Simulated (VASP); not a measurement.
# LuCuSe2 (P3m1) in VASP: a series of runs

Runs on LuCuSe2. Level: PBEsol+D3(BJ). Tasks: single point, relaxation of cell and atoms.

All numbers are computed with VASP 6.6.1; they aren't measurements. Logs are shortened: lines on timing, memory, paths and dates and some standing lists are left out, and cuts for length are marked.

### Step 1. The cell of the first run

It takes space group P3m1 (No. 156, trigonal). Conventional cell: a = 3.930 Å, b = 3.930 Å, c = 6.219 Å, α = 90.00°, β = 90.00°, γ = 120.00°. Lu (site symmetry 3m) has 6 Se at 2.71 to 2.82 Å and 3 Cu at 3.27 Å within 3.6 Å. Within 3.1 Å of Cu (site symmetry 3m) lie 4 Se at 2.37 Å. Within 3.1 Å of Se (site symmetry 3m) lie 3 Cu at 2.37 Å and 3 Lu at 2.82 Å. Se (site symmetry 3m) has 1 Cu at 2.37 Å and 3 Lu at 2.71 Å within 3.1 Å.

### Step 2. Single point, PBEsol+D3(BJ) (strain zz of +0.005, then relaxed in part)

Input file INCAR:

```
SYSTEM = LuCuSe2
  PREC = Accurate
  ENCUT = 520
  EDIFF = 1E-6
  ISMEAR = 0
  SIGMA = 0.01
  LREAL = .FALSE.
  LASPH = .TRUE.
  NELM = 80
  ALGO = Normal
  ISIF = 2
  LWAVE = .FALSE.
  LCHARG = .FALSE.
  GGA = PS
  IVDW = 12
  NBANDS = 32
```

Input file KPOINTS:

```
Automatic mesh
0
G
  6 6 4
  0 0 0
```

Input file POSCAR:

```
LuCuSe2
1.0
    3.9303113467      0.0000000000      0.0000000000
   -1.9651556734      3.4037494710      0.0000000000
    0.0000000000      0.0000000000      6.2193405542
Lu Cu Se
1 1 2
Direct
    0.0000000000      0.0000000000      0.8022199707
    0.6666666667      0.3333333333      0.1816950240
    0.3333333333      0.6666666667      0.0725176374
    0.6666666667      0.3333333333      0.5627663679
```

Potentials or basis: VASP PAW PBE potentials, release 64 (Lu, Cu, Se).

Command:

```console
$ cat potpaw_PBE.64/Lu/POTCAR potpaw_PBE.64/Cu/POTCAR potpaw_PBE.64/Se/POTCAR > POTCAR
$ mpirun -np 1 vasp_std > vasp.out
```

OUTCAR:

```text
SYSTEM = LuCuSe2
   PREC = Accurate
   ENCUT = 520
   EDIFF = 1E-6
   ISMEAR = 0
   LREAL = .FALSE.
   LASPH = .TRUE.
   NELM = 80
   ISIF = 2
   GGA = PS
   IVDW = 12
 IVDW          = 12

 ion  position               nearest neighbor table
   1  0.000  0.000  0.802-   4 2.71   4 2.71   4 2.71   3 2.82   3 2.82   3 2.82   2 3.27   2 3.27
                             2 3.27
   2  0.667  0.333  0.182-   3 2.37   3 2.37   3 2.37   4 2.37   1 3.27   1 3.27   1 3.27
   3  0.333  0.667  0.073-   2 2.37   2 2.37   2 2.37   1 2.82   1 2.82   1 2.82
   4  0.667  0.333  0.563-   2 2.37   1 2.71   1 2.71   1 2.71

  LATTYP: Found a hexagonal cell.
 ALAT       =     3.9303113467
 C/A-ratio  =     1.5824040402

  Lattice vectors:

 A1 = (   3.9303113467,   0.0000000000,   0.0000000000)
 A2 = (  -1.9651556734,   3.4037494710,   0.0000000000)
 A3 = (   0.0000000000,   0.0000000000,   6.2193405542)

Analysis of symmetry for initial positions (statically):
=====================================================================
 Subroutine PRICEL returns:
 Original cell was already a primitive cell.

 Routine SETGRP: Setting up the symmetry group for a
 hexagonal supercell.

 Subroutine GETGRP returns: Found  6 space group operations
 (whereof  6 operations were pure point group operations)
 out of a pool of 24 trial point group operations.

The static configuration has the point symmetry C_3v.

Analysis of symmetry for dynamics (positions and initial velocities):
=====================================================================
 Subroutine PRICEL returns:
 Original cell was already a primitive cell.

 Routine SETGRP: Setting up the symmetry group for a
 hexagonal supercell.

 Subroutine GETGRP returns: Found  6 space group operations
 (whereof  6 operations were pure point group operations)
 out of a pool of 24 trial point group operations.

The dynamic configuration has the point symmetry C_3v.

 Subroutine INISYM returns: Found  6 space group operations
 (whereof  6 operations are pure point group operations),
 and found     1 'primitive' translations

----------------------------------------------------------------------------------------

                                     Primitive cell

  volume of cell :      83.2011

  direct lattice vectors                    reciprocal lattice vectors
     3.930311347  0.000000000  0.000000000     0.254432769  0.146896828  0.000000000
    -1.965155673  3.403749471  0.000000000     0.000000000  0.293793656  0.000000000
     0.000000000  0.000000000  6.219340554     0.000000000  0.000000000  0.160788751

  length of vectors
     3.930311347  3.930311347  6.219340554     0.293793656  0.293793656  0.160788751

  position of ions in fractional coordinates (direct lattice)
     0.000000000  0.000000000  0.802219971
     0.666666667  0.333333333  0.181695024
     0.333333333  0.666666667  0.072517637
     0.666666667  0.333333333  0.562766368

  ion indices of the primitive-cell ions
   primitive index   ion index
                 1           1
                 2           2
                 3           3
                 4           4

----------------------------------------------------------------------------------------

 KPOINTS: Automatic mesh

Automatic generation of k-mesh.
 Grid dimensions read from file:
 generate k-points for:    6    6    4

 Generating k-lattice:

  Cartesian coordinates                     Fractional coordinates (reciprocal lattice)
     0.042405462  0.024482805  0.000000000     0.166666667  0.000000000  0.000000000
     0.000000000  0.048965609  0.000000000     0.000000000  0.166666667  0.000000000
     0.000000000  0.000000000  0.040197188     0.000000000  0.000000000  0.250000000

  Length of vectors
     0.048965609  0.048965609  0.040197188

  Shift w.r.t. Gamma in fractional coordinates (k-lattice)
     0.000000000  0.000000000  0.000000000

 Subroutine IBZKPT returns following result:
 ===========================================

 Found     24 irreducible k-points:

 Following reciprocal coordinates:
            Coordinates               Weight
  0.000000  0.000000  0.000000      1.000000
  0.166667  0.000000  0.000000      6.000000
  0.333333 -0.000000  0.000000      6.000000
  0.500000  0.000000  0.000000      3.000000
  0.166667  0.166667  0.000000      6.000000
  0.333333  0.166667  0.000000     12.000000
[... 16 lines left out ...]
  0.333333  0.166667  0.500000     12.000000
  0.333333  0.333333  0.500000      2.000000
   k-points           NKPTS =     24   k-points in BZ     NKDIM =     24   number of bands    NBANDS=     32
   number of dos      NEDOS =    301   number of ions     NIONS =      4
   total plane-waves  NPLWV =  43200
   dimension x,y,z NGX =    30 NGY =   30 NGZ =   48
   dimension x,y,z NGXF=    60 NGYF=   60 NGZF=   96
   ions per type =               1   1   2
   NGX,Y,Z   is equivalent  to a cutoff of  12.69, 12.69, 12.83 a.u.
   NGXF,Y,Z  is equivalent  to a cutoff of  25.38, 25.38, 25.66 a.u.
 SYSTEM =  LuCuSe2
   PREC   = accura    normal or accurate (medium, high low for compatibility)
   ISTART =      0    job   : 0-new  1-cont  2-samecut
   ICHARG =      2    charge: 1-file 2-atom 10-const
   ISPIN  =      1    spin polarized calculation?
   LNONCOLLINEAR =      F non collinear calculations
   LSORBIT =      F    spin-orbit coupling
   LASPH  =      T    aspherical Exc in radial PAW
   ENCUT  =  520.0 eV  38.22 Ry    6.18 a.u.   7.31  7.31 11.56*2*pi/ulx,y,z
   NELM   =     80;   NELMIN=  2; NELMDL= -5     # of ELM steps
   EDIFF  = 0.1E-05   stopping-criterion for ELM
   LREAL  =      F    real-space projection
   EDIFFG = 0.1E-04   stopping-criterion for IOM
   NSW    =      0    number of steps for IOM
   IBRION =     -1    ionic relax: 0-MD 1-quasi-New 2-CG
   NFREE  =      0    steps in history (QN), initial steepest desc. (CG)
   ISIF   =      2    stress and relaxation
   ISYM   =      2    0-nonsym 1-usesym 2-fastsym
   POTIM  = 0.5000    time-step for ionic-motion
   TEBEG  =    0.0;   TEEND  =   0.0 temperature during run
   PSTRESS=    0.0 pullay stress
   NELECT =      48.0000    total number of electrons
   NUPDOWN=      -1.0000    fix difference up-down
   EMIN   =  10.00;   EMAX   =-10.00  energy-range for DOS
   EFERMI =   0.00;   METHOD = LEGACY
   ISMEAR =     0;   SIGMA  =   0.01  broadening in eV -4-tet -1-fermi 0-gaus
   EFERMI_NEDOS =   21; number of points for ismear=-14 and -15
   IALGO  =     38    algorithm
   IMIX   =      4    mixing-type and parameters
     AMIX     =   0.40;   BMIX     =  1.00
     AMIX_MAG =   1.60;   BMIX_MAG =  1.00
  volume/ion in A,a.u.               =      20.80       140.37
  Fermi-wavevector in a.u.,A,eV,Ry     =   1.362842  2.575399 25.270634  1.857339
  Thomas-Fermi vector in A             =   2.489297
   LORBIT       =      0    0 simple, 1 ext, 2 COOP (PROOUT), +10 PAW based schemes
   GGA     = PS    functional components
   LHFCALC =     F    Hartree Fock is set to
   AEXX    =    0.0000 exact exchange contribution
   IVDW    =    12    specifies the selected vdW correction
   LEPSILON=     F    determine dielectric tensor
   LRPA    =     F    only Hartree local field effects (RPA)
 non-spin polarized calculation
 Gauss-broadening in eV      SIGMA  =   0.01
  energy-cutoff  :      520.00
  volume of cell :       83.20
 maximum number of plane-waves:      2259
 NGX is ok and might be reduce to    30
   NGX = 15   NGY = 15   NGZ = 23

 number of electron      47.9999991 magnetization

 Free energy of the ion-electron system (eV)
  ---------------------------------------------------
  ext. energy  EPLUGINS =         0.00000000
  ---------------------------------------------------
  free energy    TOTEN  =       -21.56805990 eV

  energy without entropy =      -21.56805990  energy(sigma->0) =      -21.56805990

 E-fermi :   4.2499     XC(G=0): -10.6398

 val. band max:        4.1877551255   @ k =   0.0000   0.0000   0.0000
 cond. band min:       5.0618877820   @ k =   0.5000   0.0000   0.5000
 fundamental gap:      0.8741326565
 Fermi energy:         4.2499061810

 k-point     1 :       0.0000    0.0000    0.0000
  band No.  band energies     occupation
      1     -52.1138      2.00000
      2     -22.8854      2.00000
      3     -22.7664      2.00000
      4     -22.7664      2.00000
      5     -10.3325      2.00000
      6      -8.5713      2.00000
[... 24 lines left out ...]
     31       8.1210      0.00000
     32      11.1078      0.00000

 k-point     2 :       0.1667    0.0000    0.0000
  band No.  band energies     occupation
      1     -52.1130      2.00000
      2     -22.8767      2.00000
      3     -22.8032      2.00000
      4     -22.7743      2.00000
      5     -10.1344      2.00000
      6      -8.5427      2.00000
[... 24 lines left out ...]
     31       9.4734      0.00000
     32      11.0567      0.00000

 k-point     3 :       0.3333   -0.0000    0.0000
  band No.  band energies     occupation
      1     -52.1112      2.00000
      2     -22.8772      2.00000
      3     -22.8576      2.00000
      4     -22.7900      2.00000
      5      -9.7122      2.00000
      6      -8.4614      2.00000
[... 24 lines left out ...]
     31      10.1298      0.00000
     32      10.8567      0.00000

 k-point     4 :       0.5000    0.0000    0.0000
  band No.  band energies     occupation
      1     -52.1103      2.00000
      2     -22.9120      2.00000
      3     -22.8495      2.00000
      4     -22.7978      2.00000
      5      -9.4920      2.00000
      6      -8.3944      2.00000
[... 654 lines left out ...]
     31      10.7403      0.00000
     32      11.0188      0.00000

 k-point    23 :       0.3333    0.1667    0.5000
  band No.  band energies     occupation
      1     -52.1103      2.00000
      2     -22.8927      2.00000
      3     -22.8503      2.00000
      4     -22.8169      2.00000
      5      -9.5034      2.00000
      6      -8.3648      2.00000
[... 24 lines left out ...]
     31      10.3775      0.00000
     32      11.3321      0.00000

 k-point    24 :       0.3333    0.3333    0.5000
  band No.  band energies     occupation
      1     -52.1098      2.00000
      2     -22.8697      2.00000
      3     -22.8617      2.00000
      4     -22.8461      2.00000
      5      -9.4062      2.00000
      6      -8.3151      2.00000
[... 24 lines left out ...]
     31      10.3620      0.00000
     32      10.9192      0.00000

------------------------ aborting loop because EDIFF is reached ----------------------------------------

 Edisp (eV)   -1.56215

 E8    (eV) :    -1.0515

  FORCE on cell =-STRESS in cart. coord.  units (eV):
  Direction    XX          YY          ZZ          XY          YZ          ZX
  --------------------------------------------------------------------------------------
  -------------------------------------------------------------------------------------
  Total       0.12079     0.12079    -0.13605    -0.00000     0.00000     0.00000
  in kB       2.32599     2.32599    -2.61989    -0.00000     0.00000     0.00000
  external pressure =        0.68 kB  Pullay stress =        0.00 kB

 VOLUME and BASIS-vectors are now :
 -----------------------------------------------------------------------------
  energy-cutoff  :      520.00
  volume of cell :       83.20
      direct lattice vectors                 reciprocal lattice vectors
     3.930311347  0.000000000  0.000000000     0.254432769  0.146896828  0.000000000
    -1.965155673  3.403749471  0.000000000     0.000000000  0.293793656  0.000000000
     0.000000000  0.000000000  6.219340554     0.000000000  0.000000000  0.160788751

 POSITION                                       TOTAL-FORCE (eV/Angst)
 -----------------------------------------------------------------------------------
      0.00000      0.00000      4.98928        -0.000000      0.000000      0.001113
      1.96516      1.13458      1.13002         0.000000      0.000000      0.011006
     -0.00000      2.26917      0.45101         0.000000      0.000000      0.003160
      1.96516      1.13458      3.50004        -0.000000     -0.000000     -0.015278
 -----------------------------------------------------------------------------------
    total drift:                               -0.000000     -0.000000     -0.000171

  FREE ENERGIE OF THE ION-ELECTRON SYSTEM (eV)
  ---------------------------------------------------
  free  energy   TOTEN  =       -23.1302077248 eV

  energy  without entropy=      -23.1302077248  energy(sigma->0) =      -23.13020772
```

Run time: 62 s. Hardware: 1 thread of Intel Xeon 6975P-C (Granite Rapids), shared host; peak memory 0.26 GiB.

Results:

* Free energy: -23.1302 eV
* Pressure: 0.1 GPa
* Largest force: 0.015 eV/Å
* Band gap on the k mesh: 0.87 eV (least direct gap 1.30 eV)
* Dispersion energy per atom: -0.391 eV

Forces on the atoms (eV/Å):
```
Lu   0.000  0.000  0.001
Cu   0.000  0.000  0.011
Se   0.000  0.000  0.003
Se   0.000  0.000 -0.015
```

Stress tensor (GPa, compression positive):
```
 0.23  0.00  0.00
 0.00  0.23  0.00
 0.00  0.00 -0.26
```

Levels at points of the mesh, in eV from the valence-band top:
| k point | band 21 | band 22 | band 23 | band 24 | band 25 | band 26 | band 27 | band 28 |
| --- | --- | --- | --- | --- | --- | --- | --- | --- |
| (0.00, 0.00, 0.00) | -2.09 | -0.13 | 0.00 | 0.00 | 1.30 | 2.23 | 2.24 | 2.24 |
| (0.50, 0.00, 0.00) | -2.55 | -2.10 | -2.09 | -1.64 | 1.04 | 3.73 | 4.20 | 4.27 |
| (0.00, 0.00, 0.50) | -1.74 | -1.59 | -0.56 | -0.56 | 1.44 | 2.11 | 2.11 | 3.54 |
| (0.50, 0.00, 0.50) | -2.52 | -2.45 | -1.10 | -0.90 | 0.87 | 2.84 | 3.57 | 4.16 |

Caveat: the cell differs from its parent crystal (strain zz of +0.005, then relaxed in part); the PAW data sets were made with another functional, which shifts forces and pressure a little; spin-orbit coupling is left out, which moves the levels of the heavy elements. A k mesh can miss the band edges.

### Step 3. Single point, PBEsol+D3(BJ)

This run uses another cell than the first one, of 22.15 Å³/atom.

Input file INCAR:

```
SYSTEM = LuCuSe2
PREC     = Accurate       ! precision mode
ENCUT    = 520            ! plane-wave cutoff, eV
EDIFF    = 1E-6           ! SCF threshold, eV
ISMEAR   = 0              ! smearing method
SIGMA    = 0.1            ! smearing width, eV
LREAL    = .False.        ! projectors in reciprocal space
LASPH    = .True.         ! aspherical terms in the spheres
NELM     = 80             ! most SCF steps
ALGO     = Normal         ! electronic algorithm
ISIF     = 2              ! what is computed and relaxed
LWAVE    = .False.        ! write WAVECAR
LCHARG   = .False.        ! write CHGCAR
GGA      = PS             ! functional
IVDW     = 12             ! dispersion correction
NBANDS   = 32             ! bands
```

Input file KPOINTS:

```
Automatic mesh
0
Gamma
  6 6 4
  0 0 0
```

Input file POSCAR:

```
LuCuSe2
1.0
    4.0127960000      0.0000000000      0.0000000000
   -2.0063980000      3.4751830000      0.0000000000
    0.0000000000      0.0000000000      6.3533740000
Lu Cu Se
1 1 2
Direct
    0.0000000000      0.0000000000      0.7985110000
    0.6666670000      0.3333330000      0.1885140000
    0.3333330000      0.6666670000      0.0648980000
    0.6666670000      0.3333330000      0.5672760000
```

Potentials or basis: VASP PAW PBE potentials, release 64 (Lu, Cu, Se).

Command:

```console
$ cat potpaw_PBE.64/Lu/POTCAR potpaw_PBE.64/Cu/POTCAR potpaw_PBE.64/Se/POTCAR > POTCAR
$ mpirun -np 1 vasp_std > vasp.out
```

It took 47 s on 1 thread of Intel Xeon 6975P-C (Granite Rapids), shared host; peak memory 0.26 GiB.

It converged, with:

```yaml
Free_energy: -23.0471 eV
Pressure: -4.1 GPa
Largest_force: 0.148 eV/Å
Band_gap_on_the_k_mesh: 1.08 eV (least direct gap 1.18 eV)
Dispersion_energy_per_atom: -0.366 eV
```

Forces on the atoms (eV/Å):
```
Lu   0.000  0.000  0.124
Cu   0.000  0.000 -0.120
Se   0.000  0.000  0.144
Se   0.000  0.000 -0.148
```

Stress tensor (GPa, compression positive):
```
-4.16  0.00  0.00
 0.00 -4.16  0.00
 0.00  0.00 -4.07
```

Levels at points of the mesh, in eV from the valence-band top:
```tsv
k point	band 21	band 22	band 23	band 24	band 25	band 26	band 27	band 28
(0.00, 0.00, 0.00)	-1.96	-0.11	0.00	0.00	1.18	2.31	2.31	2.32
(0.50, 0.00, 0.00)	-2.12	-1.91	-1.82	-1.38	1.17	3.56	4.04	4.14
(0.00, 0.00, 0.50)	-1.65	-1.38	-0.48	-0.48	1.47	2.19	2.19	3.53
(0.50, 0.00, 0.50)	-2.18	-2.02	-0.96	-0.82	1.08	2.73	3.51	4.05
```

Caveat: the cell stands under tension; the PAW data sets were made with another functional, which shifts forces and pressure a little; spin-orbit coupling is left out, which moves the levels of the heavy elements.

[end of part 1 of 2]
